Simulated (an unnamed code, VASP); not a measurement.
# AgBr (Bromargyrite): VASP beside the unnamed code, part 2 of 2

Wanted: the spread between two codes on one cell, functional and k mesh. The cell is taken from a series of VASP runs on this material, whose earlier steps may have relaxed, scaled or displaced it; both programs get it as it stands.

VASP 6.6.1 and the unnamed code.

So far: Set-up; the unnamed code: band structure, HSE06.

### 3. VASP: band structure, HSE06

Level of this step: HSE06; plane waves and PAW (Ag, Br) (VASP).

The same cell, functional, mesh and smearing now go to VASP, with its own data sets and cutoff.

Lines of VASP's logs that name or quote its potential files are left out.

The run reads the wave functions of an earlier VASP run, which isn't shown here.

The input, INCAR:

```
SYSTEM = AgBr
PREC = Accurate
ENCUT = 350
EDIFF = 1E-06
NELM = 100
ISMEAR = 0
SIGMA = 0.03
LREAL = .FALSE.
ALGO = Normal
LHFCALC = .TRUE.
AEXX = 0.25
GGA = PE
HFSCREEN = 0.2
LASPH = .TRUE.
NBANDS = 15
PRECFOCK = Fast
LORBIT = 11
LWAVE = .FALSE.
LCHARG = .FALSE.
KPAR = 4
```

The input, POSCAR:

```
AgBr
1.0
    0.0000000000      2.8872500000      2.8872500000
    2.8872500000      0.0000000000      2.8872500000
    2.8872500000      2.8872500000      0.0000000000
Ag Br
1 1
Direct
    0.0000000000      0.0000000000      0.0000000000
    0.5000000000      0.5000000000      0.5000000000
```

The input, KPOINTS:

```
Automatic mesh
0
Gamma
4 4 4
0 0 0
```

The input, KPOINTS_OPT:

```
Line mode
10
Line-mode
Reciprocal
  0.00000000   0.00000000   0.00000000 GAMMA
  0.50000000   0.00000000   0.50000000 X

  0.50000000   0.00000000   0.50000000 X
  0.50000000   0.25000000   0.75000000 W

  0.50000000   0.25000000   0.75000000 W
  0.37500000   0.37500000   0.75000000 K

  0.37500000   0.37500000   0.75000000 K
  0.00000000   0.00000000   0.00000000 GAMMA

  0.00000000   0.00000000   0.00000000 GAMMA
  0.50000000   0.50000000   0.50000000 L

  0.50000000   0.50000000   0.50000000 L
  0.62500000   0.25000000   0.62500000 U

  0.62500000   0.25000000   0.62500000 U
  0.50000000   0.25000000   0.75000000 W

  0.50000000   0.25000000   0.75000000 W
  0.50000000   0.50000000   0.50000000 L

  0.50000000   0.50000000   0.50000000 L
  0.37500000   0.37500000   0.75000000 K

  0.62500000   0.25000000   0.62500000 U
  0.50000000   0.00000000   0.50000000 X
```

PAW data sets: Ag and Br (PBE family, release 64).

The run is started by

```sh
$ mpirun -np 4 vasp_std
```

Numbers of over 12 decimals in the logs are rounded to 6 here.

Output:

```text
[banner, memory and clock lines left out]
running    4 mpi-ranks, on    1 nodes
 distrk:  each k-point on    1 cores,    4 groups
 distr:  one band on    1 cores,    1 groups

 POSCAR found type information on POSCAR AgBr
 POSCAR found :  2 types and       2 ions
 LDA part: xc-table for (Slater+PW92), standard interpolation
 found WAVECAR, reading the header
 POSCAR, INCAR and KPOINTS ok, starting setup
 FFT: planning ... GRIDC
 FFT: planning ... GRID_SOFT
 FFT: planning ... GRID
 reading WAVECAR
 the WAVECAR file was read successfully
 initial charge from wavefunction
 entering main loop
       N       E                     dE             d eps       ncg     rms          rms(c)
DAV:   1    -0.613197060721E+01   -0.61320E+01   -0.12161E+00   240   0.122E+01    0.281E+00
DAV:   2    -0.610153021347E+01    0.30440E-01   -0.14442E-01   240   0.503E+00    0.144E+00
DAV:   3    -0.609568181941E+01    0.58484E-02   -0.31236E-02   268   0.202E+00    0.853E-01
DAV:   4    -0.609547369999E+01    0.20812E-03   -0.21220E-03   240   0.382E-01    0.510E-01
DAV:   5    -0.609536491565E+01    0.10878E-03   -0.22490E-04   254   0.141E-01    0.300E-01
DAV:   6    -0.609534645553E+01    0.18460E-04   -0.62690E-05   268   0.614E-02    0.183E-01
DAV:   7    -0.609533940460E+01    0.70509E-05   -0.54886E-06   268   0.202E-02    0.110E-01
DAV:   8    -0.609533760154E+01    0.18031E-05   -0.24639E-06   261   0.141E-02    0.646E-02
DAV:   9    -0.609533737523E+01    0.22631E-06   -0.10520E-06   197   0.916E-03
   1 F= -.60953374E+01 E0= -.60953374E+01  d E =-.684297E-17
 Start KPOINTS_OPT (optional k-point list driver)
k-point batch [1-8\100]
       N       E                     dE             ncg
DAV:   1     0.612066763017E+03   -0.11032E+04      248
DAV:   2    -0.218228867171E+03   -0.83030E+03      261
DAV:   3    -0.262010671442E+03   -0.43782E+02      296
DAV:   4    -0.262522322631E+03   -0.51165E+00      338
DAV:   5    -0.262524640803E+03   -0.23182E-02      310
DAV:   6    -0.262524658403E+03   -0.17600E-04      303
DAV:   7    -0.262524658600E+03   -0.19725E-06      211
[...]
k-point batch [97-100\100]
       N       E                     dE             ncg
DAV:   1     0.239498348749E+04   -0.21379E+04      144
DAV:   2     0.203103811822E+04   -0.36395E+03      162
DAV:   3     0.201693971262E+04   -0.14098E+02      120
DAV:   4     0.201679438444E+04   -0.14533E+00      176
DAV:   5     0.201679371390E+04   -0.67053E-03      148
DAV:   6     0.201679370886E+04   -0.50476E-05      148
DAV:   7     0.201679370880E+04   -0.57307E-07      102
```

Parts of OUTCAR (step 3):

```text
ion  position               nearest neighbor table
   1  0.000  0.000  0.000-   2 2.89   2 2.89   2 2.89   2 2.89   2 2.89   2 2.89
   2  0.500  0.500  0.500-   1 2.89   1 2.89   1 2.89   1 2.89   1 2.89   1 2.89

  LATTYP: Found a face centered cubic cell.
 ALAT       =     5.7745000000

 Subroutine GETGRP returns: Found 48 space group operations
 (whereof 48 operations were pure point group operations)

The static configuration has the point symmetry O_h .

 Found      8 irreducible k-points:

   k-points           NKPTS =      8   k-points in BZ     NKDIM =     64   number of bands    NBANDS=     15

   dimension x,y,z NGX =    28 NGY =   28 NGZ =   28
   dimension x,y,z NGXF=    56 NGYF=   56 NGZF=   56

   ENCUT  =  350.0 eV  25.72 Ry    5.07 a.u.   6.23  6.23  6.23*2*pi/ulx,y,z

   NELECT =      18.0000    total number of electrons

 k-points in reciprocal lattice and weights: Automatic mesh
   0.00000000  0.00000000  0.00000000       0.016
   0.25000000  0.00000000  0.00000000       0.125
   0.50000000  0.00000000  0.00000000       0.062
   0.25000000  0.25000000  0.00000000       0.094
   0.50000000  0.25000000  0.00000000       0.375
  -0.25000000  0.25000000  0.00000000       0.188
   0.50000000  0.50000000  0.00000000       0.047
  -0.25000000  0.50000000  0.25000000       0.094

  exchange ACFDT corr.  =         0.00000000  see jH, gK, PRB 81, 115126

 average (electrostatic) potential at core
       1 -67.5578       2 -58.4138

 E-fermi :   2.6553

 k-point     1 :       0.0000    0.0000    0.0000
  band No.  band energies     occupation
    ...
      5      -0.7679      2.00000
      6      -0.7679      2.00000
      7       0.7076      2.00000
      8       0.7076      2.00000
      9       0.7076      2.00000
     10       4.5116      0.00000
     11      13.8107      0.00000
     12      13.8107      0.00000
     13      13.8107      0.00000
     14      14.9824      0.00000
    ...

 k-point     2 :       0.2500    0.0000    0.0000
  band No.  band energies     occupation
    ...
      5      -0.6284      2.00000
      6      -0.6283      2.00000
      7      -0.0586      2.00000
      8       1.7324      2.00000
      9       1.7325      2.00000
     10       6.6962      0.00000
     11      11.1095      0.00000
     12      12.2124      0.00000
     13      12.2124      0.00000
     14      15.1852      0.00000
    ...

 k-point     3 :       0.5000    0.0000    0.0000
  band No.  band energies     occupation
    ...
      5      -0.4803      2.00000
      6      -0.4802      2.00000
      7       0.0019      2.00000
      8       2.4820      2.00000
      9       2.4820      2.00000
     10       7.5139      0.00000
     11      10.7196      0.00000
     12      10.7196      0.00000
     13      10.7873      0.00000
     14      16.1731      0.00000
    ...

  energy-cutoff  :      350.00
  volume of cell :       48.14
      direct lattice vectors                 reciprocal lattice vectors
     0.000000000  2.887250000  2.887250000    -0.173175167  0.173175167  0.173175167
     2.887250000  0.000000000  2.887250000     0.173175167 -0.173175167  0.173175167
     2.887250000  2.887250000  0.000000000     0.173175167  0.173175167 -0.173175167

 POSITION                                       TOTAL-FORCE (eV/Angst)
 -----------------------------------------------------------------------------------
      0.00000      0.00000      0.00000        -0.000000     -0.000000     -0.000000
      2.88725      2.88725      2.88725         0.000000      0.000000      0.000000
 -----------------------------------------------------------------------------------
    total drift:                                0.000000      0.000000      0.000000

  FREE ENERGIE OF THE ION-ELECTRON SYSTEM (eV)
  ---------------------------------------------------
  free  energy   TOTEN  =        -6.0953373752 eV

  energy  without entropy=       -6.0953373752  energy(sigma->0) =       -6.09533738

 total charge
# of ion       s       p       d       tot
------------------------------------------
    1        0.196   0.137   9.420   9.752
    2        1.605   3.258   0.020   4.884
--------------------------------------------------
tot          1.801   3.395   9.440  14.636

[... 3 further parts left out ...]
```

The k-mesh is coarse for exact exchange; levels may shift by about 0.1 eV on a finer one.

### 4. Side by side

Known differences besides the potentials themselves: exact exchange at q = 0 is treated differently, which shows on coarse meshes; VASP keeps PBE cores, the unnamed code makes them for the functional; the data sets hold 26 valence electrons in the unnamed code (default PAW (the set named soft_2) files) and 18 in VASP; the cutoff is 420 eV in the unnamed code and 350 eV in VASP; VASP takes a coarser grid for exact exchange (PRECFOCK = Fast). Total energies have different zeros and are not compared.

Both answers:

```tsv
quantity	unnamed code	VASP	difference
gap over the path points (eV)	2.057	2.030	+0.028
```

Levels at points of the path, from each program's valence-band top (eV; 4 filled, then empty):

```tsv
k (reciprocal lattice)	unnamed code	VASP
0.000 0.000 0.000	-3.28 -1.76 -1.76 -1.76 2.06 11.34 11.34	-3.25 -1.77 -1.77 -1.77 2.03 11.33 11.33
0.500 0.000 0.500	-2.89 -2.80 -2.71 -2.71 3.09 8.30 10.58	-2.86 -2.77 -2.72 -2.72 3.08 8.30 10.58
0.500 0.222 0.722	-2.89 -2.62 -2.57 -1.59 5.13 8.82 8.88	-2.86 -2.61 -2.56 -1.58 5.12 8.81 8.87
0.403 0.347 0.750	-2.93 -2.60 -2.30 -1.31 4.54 8.22 9.65	-2.90 -2.59 -2.29 -1.31 4.52 8.21 9.64
0.125 0.125 0.250	-3.16 -2.21 -1.76 -0.73 3.85 9.40 9.51	-3.13 -2.21 -1.77 -0.73 3.83 9.40 9.50
0.278 0.278 0.278	-3.11 -2.56 -0.61 -0.61 4.49 8.44 9.45	-3.08 -2.55 -0.61 -0.61 4.47 8.44 9.44
0.500 0.500 0.500	-2.99 -2.50 0.00 0.00 5.04 8.25 8.25	-2.96 -2.48 0.00 0.00 5.03 8.24 8.24
0.556 0.389 0.556	-2.98 -2.53 -0.91 -0.35 5.86 6.67 8.96	-2.95 -2.51 -0.91 -0.35 5.85 6.66 8.95
0.583 0.250 0.667	-2.93 -2.61 -2.33 -1.36 4.64 8.25 9.60	-2.90 -2.59 -2.32 -1.36 4.63 8.24 9.59
0.500 0.306 0.694	-2.94 -2.58 -2.21 -1.30 5.40 7.86 9.15	-2.91 -2.56 -2.20 -1.29 5.38 7.84 9.15
```

Among the levels compared at these points, filled levels agree within 27 meV and empty ones within 28 meV.

### 5. Outcome

- difference in gap over the path points (band structure, HSE06): 0.028 eV

In words: The difference in gap over the path points is 0.028 eV (band structure, HSE06), within the 0.08 eV picked in this series as the mark of a large difference. Such differences can come from data sets, numerical settings and the points named under the comparisons, not from the functional's error against experiment.

[Lines on the potential files, build, host, timing and source positions are cut from VASP's logs without a mark.]

[Logs are printed without paths, hosts, clocks, repeated set-up lines and the standing remarks that a program may print on its own settings, such as how far it seeks lower states.]

[Hosts, paths, dates, database ids (printed as entryN), source tags and the programs' standing remarks are cut or masked in the printed files.]
